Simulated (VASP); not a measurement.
# AgAu (P-6m2) in VASP: a series of runs

Runs on AgAu. Level: PBEsol. Tasks: single point.

All numbers are computed with VASP 6.6.1; they aren't measurements. Logs are shortened: lines on timing, memory, paths and dates and some standing lists are left out, and cuts for length are marked.

## (1) The cell of the first run

The structure is hexagonal, space group P-6m2 (No. 187). Conventional cell: a = 2.935 Å, b = 2.935 Å, c = 4.697 Å, α = 90.00°, β = 90.00°, γ = 120.00°. Within 3.8 Å of Ag (site symmetry -6m2) lie 6 Au at 2.90 Å and 6 Ag at 2.94 Å. Au (site symmetry -6m2) has 6 Ag at 2.90 Å and 6 Au at 2.94 Å within 3.8 Å.

## (2) Single point, PBEsol

Contents of INCAR:

```
SYSTEM = AgAu
PREC = Accurate ; ENCUT = 500
EDIFF = 1E-6 ; ISMEAR = 1
SIGMA = 0.25 ; LREAL = .FALSE.
LASPH = .TRUE. ; NELM = 120
ALGO = Normal ; ISIF = 2
LWAVE = .FALSE. ; LCHARG = .TRUE.
GGA = PS ; LELF = .TRUE.
LVHAR = .TRUE. ; NBANDS = 18
GGA_COMPAT = .FALSE.
```

Contents of KPOINTS:

```
regular mesh
0
G
  10 10 6
  0 0 0
```

Contents of POSCAR:

```
AgAu
1.0
    2.9351670000      0.0000000000      0.0000000000
   -1.4675835000      2.5419291863      0.0000000000
    0.0000000000      0.0000000000      4.6969050000
Ag Au
1 1
Direct
    0.0000000000      0.0000000000      0.5000000000
    0.6666670000      0.3333330000      0.0000000000
```

Potentials or basis: VASP PAW PBE potentials, release 64 (Ag, Au).

Launch:

```sh
cat potpaw_PBE.64/Ag/POTCAR potpaw_PBE.64/Au/POTCAR > POTCAR
mpirun -np 1 vasp_std > vasp.out
```

OUTCAR:

```text
SYSTEM = AgAu
   PREC = Accurate
   ENCUT = 500
   EDIFF = 1E-6
   ISMEAR = 1
   LREAL = .FALSE.
   LASPH = .TRUE.
   NELM = 120
   ISIF = 2
   GGA = PS

 ion  position               nearest neighbor table
   1  0.000  0.000  0.500-   2 2.90   2 2.90   2 2.90   2 2.90   2 2.90   2 2.90
   2  0.667  0.333  0.000-   1 2.90   1 2.90   1 2.90   1 2.90   1 2.90   1 2.90

  LATTYP: Found a hexagonal cell.
 ALAT       =     2.9351670000
 C/A-ratio  =     1.6002172960

  Lattice vectors:

 A1 = (   2.9351670000,   0.0000000000,   0.0000000000)
 A2 = (  -1.4675835000,   2.5419291863,   0.0000000000)
 A3 = (   0.0000000000,   0.0000000000,   4.6969050000)

Analysis of symmetry for initial positions (statically):
=====================================================================
 Subroutine PRICEL returns:
 Original cell was already a primitive cell.

 Routine SETGRP: Setting up the symmetry group for a
 hexagonal supercell.

 Subroutine GETGRP returns: Found 12 space group operations
 (whereof 12 operations were pure point group operations)
 out of a pool of 24 trial point group operations.

The static configuration has the point symmetry D_3h.

Analysis of symmetry for dynamics (positions and initial velocities):
=====================================================================
 Subroutine PRICEL returns:
 Original cell was already a primitive cell.

 Routine SETGRP: Setting up the symmetry group for a
 hexagonal supercell.

 Subroutine GETGRP returns: Found 12 space group operations
 (whereof 12 operations were pure point group operations)
 out of a pool of 24 trial point group operations.

The dynamic configuration has the point symmetry D_3h.

 Subroutine INISYM returns: Found 12 space group operations
 (whereof 12 operations are pure point group operations),
 and found     1 'primitive' translations

----------------------------------------------------------------------------------------

                                     Primitive cell

  volume of cell :      35.0435

  direct lattice vectors                    reciprocal lattice vectors
     2.935167000  0.000000000  0.000000000     0.340696117  0.196700995  0.000000000
    -1.467583500  2.541929186  0.000000000     0.000000000  0.393401990  0.000000000
     0.000000000  0.000000000  4.696905000     0.000000000  0.000000000  0.212906158

  length of vectors
     2.935167000  2.935167000  4.696905000     0.393401990  0.393401990  0.212906158

  position of ions in fractional coordinates (direct lattice)
[... 73 lines left out ...]
   ISPIN  =      1    spin polarized calculation?
   LNONCOLLINEAR =      F non collinear calculations
   LSORBIT =      F    spin-orbit coupling
   LASPH  =      T    aspherical Exc in radial PAW
   ENCUT  =  500.0 eV  36.75 Ry    6.06 a.u.   5.35  5.35  8.56*2*pi/ulx,y,z
   NELM   =    120;   NELMIN=  2; NELMDL= -5     # of ELM steps
   EDIFF  = 0.1E-05   stopping-criterion for ELM
   LREAL  =      F    real-space projection
   EDIFFG = 0.1E-04   stopping-criterion for IOM
   NSW    =      0    number of steps for IOM
   IBRION =     -1    ionic relax: 0-MD 1-quasi-New 2-CG
   NFREE  =      0    steps in history (QN), initial steepest desc. (CG)
   ISIF   =      2    stress and relaxation
   ISYM   =      2    0-nonsym 1-usesym 2-fastsym
   POTIM  = 0.5000    time-step for ionic-motion
   TEBEG  =    0.0;   TEEND  =   0.0 temperature during run
   PSTRESS=    0.0 pullay stress
   NELECT =      22.0000    total number of electrons
   NUPDOWN=      -1.0000    fix difference up-down
   EMIN   =  10.00;   EMAX   =-10.00  energy-range for DOS
   EFERMI =   0.00;   METHOD = LEGACY
   ISMEAR =     1;   SIGMA  =   0.25  broadening in eV -4-tet -1-fermi 0-gaus
   EFERMI_NEDOS =   21; number of points for ismear=-14 and -15
   IALGO  =     38    algorithm
   IMIX   =      4    mixing-type and parameters
     AMIX     =   0.40;   BMIX     =  1.00
     AMIX_MAG =   1.60;   BMIX_MAG =  1.00
  volume/ion in A,a.u.               =      17.52       118.24
  Fermi-wavevector in a.u.,A,eV,Ry     =   1.401780  2.648979 26.735255  1.964986
  Thomas-Fermi vector in A             =   2.524607
   LORBIT       =      0    0 simple, 1 ext, 2 COOP (PROOUT), +10 PAW based schemes
   GGA     = PS    functional components
   LHFCALC =     F    Hartree Fock is set to
   AEXX    =    0.0000 exact exchange contribution
   IVDW    =     0    specifies the selected vdW correction
   LEPSILON=     F    determine dielectric tensor
   LRPA    =     F    only Hartree local field effects (RPA)
 non-spin polarized calculation
 Methfessel and Paxton  Order N= 1 SIGMA  =   0.25
  energy-cutoff  :      500.00
  volume of cell :       35.04
 maximum number of plane-waves:       911
 NGX is ok and might be reduce to    24
   NGX = 11   NGY = 11   NGZ = 17

 number of electron      22.0000006 magnetization

 Free energy of the ion-electron system (eV)
  ---------------------------------------------------
  ext. energy  EPLUGINS =         0.00000000
  ---------------------------------------------------
  free energy    TOTEN  =        -7.25869551 eV

  energy without entropy =       -7.25667793  energy(sigma->0) =       -7.25802298

 E-fermi :   8.2273     XC(G=0): -12.4846

 val. band max:        8.1880110820   @ k =   0.3000   0.0000   0.3333
 cond. band min:       8.2809049116   @ k =   0.4000   0.1000   0.3333
 fundamental gap:      0.0928938296
 Fermi energy:         8.2273075586

 k-point     1 :       0.0000    0.0000    0.0000
  band No.  band energies     occupation
      1      -0.4460      2.00000
      2       1.8519      2.00000
      3       3.8049      2.00000
      4       3.8049      2.00000
      5       3.8309      2.00000
      6       4.1919      2.00000
[... 481 lines left out ...]
      5       3.6920      2.00000
      6       4.4287      2.00000
[... 10 lines left out ...]
     17      20.8907      0.00000
     18      22.4679      0.00000

 [... further k-points ...]
[... 5 lines left out ...]
  --------------------------------------------------------------------------------------
  -------------------------------------------------------------------------------------
  Total       -1.2293143     -1.2293143     -0.8553188      0.0000000     -0.0000000      0.0000000
  in kB      -56.2037750    -56.2037749    -39.1048457      0.0000000     -0.0000000      0.0000000
  external PRESSURE =     -50.5041319 kB  Pullay stress =       0.0000000 kB

 VOLUME and BASIS-vectors are now :
 -----------------------------------------------------------------------------
  energy-cutoff  :      500.00
  volume of cell :       35.04
      direct lattice vectors                 reciprocal lattice vectors
     2.935167000  0.000000000  0.000000000     0.340696117  0.196700995  0.000000000
    -1.467583500  2.541929186  0.000000000     0.000000000  0.393401990  0.000000000
     0.000000000  0.000000000  4.696905000     0.000000000  0.000000000  0.212906158

 POSITION                                       TOTAL-FORCE (eV/Angst)
 -----------------------------------------------------------------------------------
      0.00000      0.00000      2.34845         0.000000      0.000000      0.000000
      1.46758      0.84731      0.00000        -0.000000      0.000000      0.000000
 -----------------------------------------------------------------------------------
    total drift:                               -0.000433      0.000250      0.000000

  FREE ENERGIE OF THE ION-ELECTRON SYSTEM (eV)
  ---------------------------------------------------
  free  energy   TOTEN  =        -7.2586955100 eV

  energy  without entropy=       -7.2566779269  energy(sigma->0) =       -7.25802298
```

OSZICAR:

```text
N       E                     dE             d eps       ncg     rms          rms(c)
DAV:   1     0.119690592601E+03    0.11969E+03   -0.11483E+04  2024   0.116E+03
DAV:   2    -0.580649894910E+01   -0.12550E+03   -0.11968E+03  2112   0.259E+02
DAV:   3    -0.793202427587E+01   -0.21255E+01   -0.21148E+01  2404   0.363E+01
DAV:   4    -0.793977848537E+01   -0.77542E-02   -0.77520E-02  2252   0.222E+00
DAV:   5    -0.793984666865E+01   -0.68183E-04   -0.68182E-04  2276   0.221E-01    0.961E+00
DAV:   6    -0.729057348397E+01    0.64927E+00   -0.14928E+00  2064   0.117E+01    0.608E+00
DAV:   7    -0.726489467907E+01    0.25679E-01   -0.39428E-02  2268   0.215E+00    0.323E+00
DAV:   8    -0.725881577495E+01    0.60789E-02   -0.46635E-03  2092   0.822E-01    0.193E-01
DAV:   9    -0.725869023069E+01    0.12554E-03   -0.42390E-04  2184   0.385E-01    0.603E-02
DAV:  10    -0.725869462563E+01   -0.43949E-05   -0.64302E-05  2194   0.602E-02    0.289E-02
DAV:  11    -0.725869551004E+01   -0.88441E-06   -0.45091E-06  2038   0.349E-02
   1 F= -.72586955E+01 E0= -.72580230E+01  d E =-.201758E-02
```

It took 36 s on 1 thread of Intel Xeon 8481C, shared host; peak memory 0.17 GiB.

Results:

```yaml
Free_energy: -7.2587 eV
Pressure: -5.1 GPa
Band_gap_on_the_k_mesh: zero (bands 11 and 12 overlap by 5.45 eV)
```

Caveat: the cell stands under tension; the PAW data sets were made with another functional, which shifts forces and pressure a little; spin-orbit coupling is left out, which moves the levels of the heavy elements.

## (3) Single point, PBEsol

Contents of INCAR:

```
SYSTEM = AgAu
ALGO = Normal
EDIFF = 1E-6
ENCUT = 500
GGA = PS
GGA_COMPAT = .FALSE.
ISIF = 2
ISMEAR = 1
LASPH = .TRUE.
LCHARG = .FALSE.
LREAL = .FALSE.
LWAVE = .FALSE.
NBANDS = 18
NELM = 120
PREC = Accurate
SIGMA = 0.15
```

Contents of KPOINTS:

```
k-points
0
G
  10 10 6
  0 0 0
```

POSCAR is that of step 2.

Potentials or basis: VASP PAW PBE potentials, release 64 (Ag, Au).

Launch:

```sh
cat potpaw_PBE.64/Ag/POTCAR potpaw_PBE.64/Au/POTCAR > POTCAR
mpirun -np 1 vasp_std > vasp.out
```

It took 16 s on 1 thread of Intel Xeon 8481C, shared host; peak memory 0.18 GiB.

The run converged. Its results:

* Free energy: -7.2580 eV
* Pressure: -5.0 GPa
* Band gap on the k mesh: zero (bands 11 and 12 overlap by 5.45 eV)

Stress tensor (GPa, compression positive):
```
-5.70  0.00  0.00
 0.00 -5.70  0.00
 0.00  0.00 -3.70
```

Levels at points of the mesh, in eV from the Fermi level:
| k point | band 9 | band 10 | band 11 | band 12 | band 13 | band 14 |
| --- | --- | --- | --- | --- | --- | --- |
| (0.00, 0.00, 0.00) | -3.85 | -2.42 | -2.42 | -0.40 | 3.57 | 14.80 |
| (0.50, 0.00, 0.00) | -2.21 | -1.80 | 0.12 | 1.38 | 6.42 | 7.24 |
| (0.00, 0.00, 0.50) | -3.11 | -3.11 | -2.60 | -2.60 | 11.16 | 11.84 |
| (0.50, 0.00, 0.50) | -2.43 | -1.79 | 0.52 | 0.73 | 3.36 | 4.95 |

Caveat: the cell stands under tension; the PAW data sets were made with another functional, which shifts forces and pressure a little; spin-orbit coupling is left out, which moves the levels of the heavy elements.

The gap in the log of VASP goes by the Fermi energy; the results here count the filled bands.